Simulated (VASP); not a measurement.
# CdPd (P4/mmm) in VASP: notebook, part 2 of 3

VASP 6.6.1. Earlier steps stand in the parts before.

### Step 4. Electric field gradients, PBEsol (zz strain of -2 %)

File INCAR:

```
SYSTEM = CdPd
PREC     = Accurate       ! precision mode
ENCUT    = 400            ! plane-wave cutoff, eV
EDIFF    = 1E-8           ! SCF threshold, eV
ISMEAR   = -1             ! smearing method
SIGMA    = 0.05           ! smearing width, eV
LREAL    = .FALSE.        ! projectors in reciprocal space
LASPH    = .TRUE.         ! aspherical terms in the spheres
NELM     = 120            ! most SCF steps
ALGO     = Normal         ! electronic algorithm
ISIF     = 2              ! what is computed and relaxed
LWAVE    = .FALSE.        ! write WAVECAR
LCHARG   = .FALSE.        ! write CHGCAR
GGA      = PS             ! functional
LEFG     = .TRUE.       
NBANDS   = 18             ! bands
GGA_COMPAT= .FALSE.
```

File KPOINTS:

```
Automatic mesh
0
G
  11 11 9
  0 0 0
```

File POSCAR:

```
CdPd
1.0
    3.0276000000      0.0000000000      0.0000000000
    0.0000000000      3.0276000000      0.0000000000
    0.0000000000      0.0000000000      3.5583800000
Cd Pd
1 1
Direct
    0.0000000000      0.0000000000      0.0000000000
    0.5000000000      0.5000000000      0.5000000000
```

Potentials or basis: VASP PAW PBE potentials, release 64 (Cd, Pd).

Started as:

```
> cat potpaw_PBE.64/Cd/POTCAR potpaw_PBE.64/Pd/POTCAR > POTCAR
> mpirun -np 1 vasp_std > vasp.out
```

OUTCAR:

```text
SYSTEM = CdPd
   PREC = Accurate
   ENCUT = 400
   EDIFF = 1E-8
   ISMEAR = -1
   LREAL = .FALSE.
   LASPH = .TRUE.
   NELM = 120
   ISIF = 2
   GGA = PS

 ion  position               nearest neighbor table
   1  0.000  0.000  0.000-   2 2.78   2 2.78   2 2.78   2 2.78   2 2.78   2 2.78   2 2.78   2 2.78

   2  0.500  0.500  0.500-   1 2.78   1 2.78   1 2.78   1 2.78   1 2.78   1 2.78   1 2.78   1 2.78

  LATTYP: Found a simple tetragonal cell.
 ALAT       =     3.0276000000
 C/A-ratio  =     1.1753137799

  Lattice vectors:

 A1 = (   3.0276000000,   0.0000000000,   0.0000000000)
 A2 = (   0.0000000000,   3.0276000000,   0.0000000000)
 A3 = (   0.0000000000,   0.0000000000,   3.5583800000)

Analysis of symmetry for initial positions (statically):
=====================================================================
 Subroutine PRICEL returns:
 Original cell was already a primitive cell.

 Routine SETGRP: Setting up the symmetry group for a
 simple tetragonal supercell.

 Subroutine GETGRP returns: Found 16 space group operations
 (whereof 16 operations were pure point group operations)
 out of a pool of 16 trial point group operations.

The static configuration has the point symmetry D_4h.

Analysis of symmetry for dynamics (positions and initial velocities):
=====================================================================
 Subroutine PRICEL returns:
 Original cell was already a primitive cell.

 Routine SETGRP: Setting up the symmetry group for a
 simple tetragonal supercell.

 Subroutine GETGRP returns: Found 16 space group operations
 (whereof 16 operations were pure point group operations)
 out of a pool of 16 trial point group operations.

The dynamic configuration has the point symmetry D_4h.

 Subroutine INISYM returns: Found 16 space group operations
 (whereof 16 operations are pure point group operations),
 and found     1 'primitive' translations

----------------------------------------------------------------------------------------

                                     Primitive cell

  volume of cell :      32.6174

  direct lattice vectors                    reciprocal lattice vectors
     3.027600000  0.000000000  0.000000000     0.330294623  0.000000000  0.000000000
     0.000000000  3.027600000  0.000000000     0.000000000  0.330294623  0.000000000
     0.000000000  0.000000000  3.558380000     0.000000000  0.000000000  0.281026759

  length of vectors
     3.027600000  3.027600000  3.558380000     0.330294623  0.330294623  0.281026759

  position of ions in fractional coordinates (direct lattice)
     0.000000000  0.000000000  0.000000000
     0.500000000  0.500000000  0.500000000

  ion indices of the primitive-cell ions
   primitive index   ion index
                 1           1
                 2           2

----------------------------------------------------------------------------------------

 KPOINTS: Automatic mesh

Automatic generation of k-mesh.
[... 72 lines left out ...]
   ISIF   =      2    stress and relaxation
   ISYM   =      2    0-nonsym 1-usesym 2-fastsym
   POTIM  = 0.5000    time-step for ionic-motion
   TEBEG  =    0.0;   TEEND  =   0.0 temperature during run
   PSTRESS=    0.0 pullay stress
   NELECT =      22.0000    total number of electrons
   NUPDOWN=      -1.0000    fix difference up-down
   EMIN   =  10.00;   EMAX   =-10.00  energy-range for DOS
   EFERMI =   0.00;   METHOD = LEGACY
   ISMEAR =    -1;   SIGMA  =   0.05  broadening in eV -4-tet -1-fermi 0-gaus
   EFERMI_NEDOS =   21; number of points for ismear=-14 and -15
   IALGO  =     38    algorithm
   IMIX   =      4    mixing-type and parameters
     AMIX     =   0.40;   BMIX     =  1.00
     AMIX_MAG =   1.60;   BMIX_MAG =  1.00
  volume/ion in A,a.u.               =      16.31       110.06
  Fermi-wavevector in a.u.,A,eV,Ry     =   1.435707  2.713094 28.045089  2.061256
  Thomas-Fermi vector in A             =   2.554976
   LORBIT       =      0    0 simple, 1 ext, 2 COOP (PROOUT), +10 PAW based schemes
   GGA     = PS    functional components
   LHFCALC =     F    Hartree Fock is set to
   AEXX    =    0.0000 exact exchange contribution
   IVDW    =     0    specifies the selected vdW correction
   LEPSILON=     F    determine dielectric tensor
   LRPA    =     F    only Hartree local field effects (RPA)
 non-spin polarized calculation
  energy-cutoff  :      400.00
  volume of cell :       32.62
 maximum number of plane-waves:       606
 NGX is ok and might be reduce to    20
   NGX =  9   NGY =  9   NGZ = 11

 number of electron      22.0000013 magnetization

 Free energy of the ion-electron system (eV)
  ---------------------------------------------------
  ext. energy  EPLUGINS =         0.00000000
  ---------------------------------------------------
  free energy    TOTEN  =        -7.98545610 eV

  energy without entropy =       -7.98196463  energy(sigma->0) =       -7.98371037

 E-fermi :   6.5001     XC(G=0): -12.7573

 val. band max:        6.4733603545   @ k =   0.1818   0.0000   0.3333
 cond. band min:       6.5152817218   @ k =   0.2727   0.1818   0.4444
 fundamental gap:      0.0419213673
 Fermi energy:         6.5000595923

 k-point     1 :       0.0000    0.0000    0.0000
  band No.  band energies     occupation
      1      -2.9574      2.00000
      2      -2.8211      2.00000
      3      -2.3452      2.00000
      4      -1.8827      2.00000
      5      -1.8827      2.00000
      6      -1.6383      2.00000
[... 481 lines left out ...]
      5      -1.7330      2.00000
      6      -1.5100      2.00000
[... 10 lines left out ...]
     17      21.9287      0.00000
     18      23.7340      0.00000

 [... further k-points ...]

------------------------ aborting loop because EDIFF is reached ----------------------------------------

  FORCE on cell =-STRESS in cart. coord.  units (eV):
  Direction    XX          YY          ZZ          XY          YZ          ZX
  --------------------------------------------------------------------------------------
  -------------------------------------------------------------------------------------
  Total        0.2031530      0.2031530      0.5798935      0.0000000      0.0000000      0.0000000
  in kB        9.9789427      9.9789427     28.4845603      0.0000000      0.0000000      0.0000000
  external PRESSURE =      16.1474819 kB  Pullay stress =       0.0000000 kB

 VOLUME and BASIS-vectors are now :
 -----------------------------------------------------------------------------
  energy-cutoff  :      400.00
  volume of cell :       32.62
      direct lattice vectors                 reciprocal lattice vectors
     3.027600000  0.000000000  0.000000000     0.330294623  0.000000000  0.000000000
     0.000000000  3.027600000  0.000000000     0.000000000  0.330294623  0.000000000
     0.000000000  0.000000000  3.558380000     0.000000000  0.000000000  0.281026759

 POSITION                                       TOTAL-FORCE (eV/Angst)
 -----------------------------------------------------------------------------------
      0.00000      0.00000      0.00000         0.000000      0.000000      0.000000
      1.51380      1.51380      1.77919         0.000000      0.000000      0.000000
 -----------------------------------------------------------------------------------
    total drift:                               -0.000000      0.000000      0.000000

  FREE ENERGIE OF THE ION-ELECTRON SYSTEM (eV)
  ---------------------------------------------------
  free  energy   TOTEN  =        -7.9854561049 eV

  energy  without entropy=       -7.9819646350  energy(sigma->0) =       -7.98371037

 Electric field gradients (V/A^2)
---------------------------------------------------------------------
 ion       V_xx      V_yy      V_zz      V_xy      V_xz      V_yz
---------------------------------------------------------------------
   1      16.257    16.257   -32.513     0.000    -0.000     0.000
   2     -10.631   -10.631    21.263    -0.000     0.000    -0.000
---------------------------------------------------------------------

 Electric field gradients after diagonalization (V/A^2)
 (convention: |V_zz| > |V_xx| > |V_yy|)
----------------------------------------------------------------------
 ion       V_xx      V_yy      V_zz     asymmetry (V_yy - V_xx)/ V_zz
----------------------------------------------------------------------
   1      16.257    16.257   -32.513       0.000
   2     -10.631   -10.631    21.263       0.000
----------------------------------------------------------------------

           NMR quadrupolar parameters

 Cq : quadrupolar parameter    Cq=e*Q*V_zz/h
 eta: asymmetry parameters     (V_yy - V_xx)/ V_zz
 Q  : nuclear electric quadrupole moment in mb (millibarn)
----------------------------------------------------------------------
 ion       Cq(MHz)       eta       Q (mb)
----------------------------------------------------------------------
   1      -0.079       0.000       1.000
   2       0.051       0.000       1.000
----------------------------------------------------------------------
```

Wall time 30 s (1 thread of Intel Xeon 8481C, shared host); peak memory 0.16 GiB.

What came out:

| Item | Value |
| --- | --- |
| Free energy | -7.9855 eV |
| Pressure | 1.6 GPa |
| Band gap on the k mesh | zero (bands 11 and 12 overlap by 5.08 eV) |
| Largest electric field gradient by atom | Cd -32.5; Pd +21.3 V/Å² |

Electric field gradients, principal values (V/Å²):
```
atom    least   middle  greatest (by size)
1 Cd   16.257   16.257             -32.513
2 Pd  -10.631  -10.631              21.263
```

Caveat: the cell differs from its parent crystal (zz strain of -2 %); without QUAD_EFG the Cq values of the log hold for a quadrupole moment of 1 mb, not for the nuclei; the PAW data sets were made with another functional, which shifts forces and pressure a little.

### Step 5. Electric field gradients, PBEsol (zz strain of +1 %)

File INCAR:

```
PREC = Accurate
ENCUT = 400
EDIFF = 1E-8
ISMEAR = -1
SIGMA = 0.05
LREAL = F
LASPH = T
NELM = 120
ALGO = Normal
ISIF = 2
LWAVE = F
LCHARG = F
GGA = PS
LEFG = T
NBANDS = 18
GGA_COMPAT = F
```

File KPOINTS:

```
Automatic mesh
0
Gamma
  11 11 9
```

POSCAR, as its differences from that of step 4:

```diff
@@ -4,3 +4,3 @@
     0.0000000000      3.0276000000      0.0000000000
-    0.0000000000      0.0000000000      3.5583800000
+    0.0000000000      0.0000000000      3.6673100000
 Cd Pd
```

Potentials or basis: VASP PAW PBE potentials, release 64 (Cd, Pd).

Started as:

```
> cat potpaw_PBE.64/Cd/POTCAR potpaw_PBE.64/Pd/POTCAR > POTCAR
> mpirun -np 1 vasp_std > vasp.out
```

OUTCAR:

```text
PREC = Accurate
   ENCUT = 400
   EDIFF = 1E-8
   ISMEAR = -1
   LREAL = F
   LASPH = T
   NELM = 120
   ISIF = 2
   GGA = PS

 ion  position               nearest neighbor table
   1  0.000  0.000  0.000-   2 2.82   2 2.82   2 2.82   2 2.82   2 2.82   2 2.82   2 2.82   2 2.82

   2  0.500  0.500  0.500-   1 2.82   1 2.82   1 2.82   1 2.82   1 2.82   1 2.82   1 2.82   1 2.82

  LATTYP: Found a simple tetragonal cell.
 ALAT       =     3.0276000000
 C/A-ratio  =     1.2112927732

  Lattice vectors:

 A1 = (   3.0276000000,   0.0000000000,   0.0000000000)
 A2 = (   0.0000000000,   3.0276000000,   0.0000000000)
[... 717 lines left out ...]
  free  energy   TOTEN  =        -7.9920226063 eV

  energy  without entropy=       -7.9886562692  energy(sigma->0) =       -7.99033944

 Electric field gradients (V/A^2)
---------------------------------------------------------------------
 ion       V_xx      V_yy      V_zz      V_xy      V_xz      V_yz
---------------------------------------------------------------------
   1      16.272    16.272   -32.545    -0.000    -0.000     0.000
   2     -14.705   -14.705    29.410    -0.000     0.000     0.000
---------------------------------------------------------------------

 Electric field gradients after diagonalization (V/A^2)
 (convention: |V_zz| > |V_xx| > |V_yy|)
----------------------------------------------------------------------
 ion       V_xx      V_yy      V_zz     asymmetry (V_yy - V_xx)/ V_zz
----------------------------------------------------------------------
   1      16.272    16.272   -32.545       0.000
   2     -14.705   -14.705    29.410       0.000
----------------------------------------------------------------------

           NMR quadrupolar parameters

 Cq : quadrupolar parameter    Cq=e*Q*V_zz/h
 eta: asymmetry parameters     (V_yy - V_xx)/ V_zz
 Q  : nuclear electric quadrupole moment in mb (millibarn)
----------------------------------------------------------------------
 ion       Cq(MHz)       eta       Q (mb)
----------------------------------------------------------------------
   1      -0.079       0.000       1.000
   2       0.071       0.000       1.000
----------------------------------------------------------------------
```

OSZICAR:

```text
N       E                     dE             d eps       ncg     rms          rms(c)
DAV:   1     0.119695430619E+03    0.11970E+03   -0.10489E+04  3964   0.100E+03
DAV:   2    -0.580537847582E+01   -0.12550E+03   -0.12010E+03  3988   0.269E+02
DAV:   3    -0.831596859926E+01   -0.25106E+01   -0.25049E+01  4344   0.435E+01
DAV:   4    -0.832650550998E+01   -0.10537E-01   -0.10536E-01  4172   0.252E+00
DAV:   5    -0.832664230691E+01   -0.13680E-03   -0.13680E-03  4214   0.320E-01    0.749E+00
DAV:   6    -0.803371447241E+01    0.29293E+00   -0.51480E-01  4376   0.102E+01    0.514E+00
DAV:   7    -0.799688842461E+01    0.36826E-01   -0.63911E-02  4096   0.272E+00    0.247E+00
DAV:   8    -0.799248355212E+01    0.44049E-02   -0.18884E-02  4126   0.161E+00    0.348E-01
DAV:   9    -0.799201914366E+01    0.46441E-03   -0.18266E-03  3976   0.392E-01    0.861E-02
DAV:  10    -0.799201931223E+01   -0.16857E-06   -0.76215E-05  3978   0.747E-02    0.247E-02
DAV:  11    -0.799202289996E+01   -0.35877E-05   -0.10548E-05  4320   0.336E-02    0.646E-03
DAV:  12    -0.799202266049E+01    0.23946E-06   -0.66358E-07  3964   0.614E-03    0.301E-03
DAV:  13    -0.799202262769E+01    0.32800E-07   -0.26517E-08  4192   0.156E-03    0.429E-04
DAV:  14    -0.799202261417E+01    0.13519E-07   -0.82762E-10  2036   0.296E-04    0.958E-05
DAV:  15    -0.799202260625E+01    0.79231E-08   -0.91019E-11  1964   0.868E-05
   1 F= -.79920226E+01 E0= -.79903394E+01  d E =-.336634E-02
```

stdout:

```text
POSCAR found type information on POSCAR CdPd
 POSCAR found :  2 types and       2 ions
 scaLAPACK will be used
 -----------------------------------------------------------------------------
|                                                                             |
|                                                                             |
|     You enforced a specific xc type in the INCAR file but a different       |
|     I HOPE YOU KNOW WHAT YOU ARE DOING!                                     |
|                                                                             |
 -----------------------------------------------------------------------------

 LDA part: xc-table for (Slater+PW92), standard interpolation
 POSCAR, INCAR and KPOINTS ok, starting setup
 FFT: planning ... GRIDC
 FFT: planning ... GRID_SOFT
 FFT: planning ... GRID
 WAVECAR not read
 entering main loop
ion   1

ion   2
```

Run time: 27 s. Hardware: 1 thread of Intel Xeon (Emerald Rapids), shared host; peak memory 0.16 GiB.

Results:

| Quantity | Value |
| --- | --- |
| Free energy | -7.9920 eV |
| Pressure | -2.6 GPa |
| Band gap on the k mesh | zero (bands 11 and 12 overlap by 4.97 eV) |
| Largest electric field gradient by atom | Cd -32.5; Pd +29.4 V/Å² |

Levels at points of the mesh, in eV from the Fermi level:
| k point | band 7 | band 8 | band 9 | band 10 | band 11 | band 12 | band 13 | band 14 | band 15 | band 16 |
| --- | --- | --- | --- | --- | --- | --- | --- | --- | --- | --- |
| (0.00, 0.00, 0.00) | -3.49 | -3.10 | -1.68 | -1.68 | -1.39 | 2.95 | 8.25 | 8.25 | 9.01 | 14.69 |

Electric field gradients, principal values (V/Å²):
| atom | least | middle | greatest (by size) |
| --- | --- | --- | --- |
| 1 Cd | 16.272 | 16.272 | -32.545 |
| 2 Pd | -14.705 | -14.705 | 29.410 |

Caveat: the cell differs from its parent crystal (zz strain of +1 %); without QUAD_EFG the Cq values of the log hold for a quadrupole moment of 1 mb, not for the nuclei; the PAW data sets were made with another functional, which shifts forces and pressure a little.

(Continued in part 3 of 3.)

The gap in the log of VASP goes by the Fermi energy; the results here count the filled bands.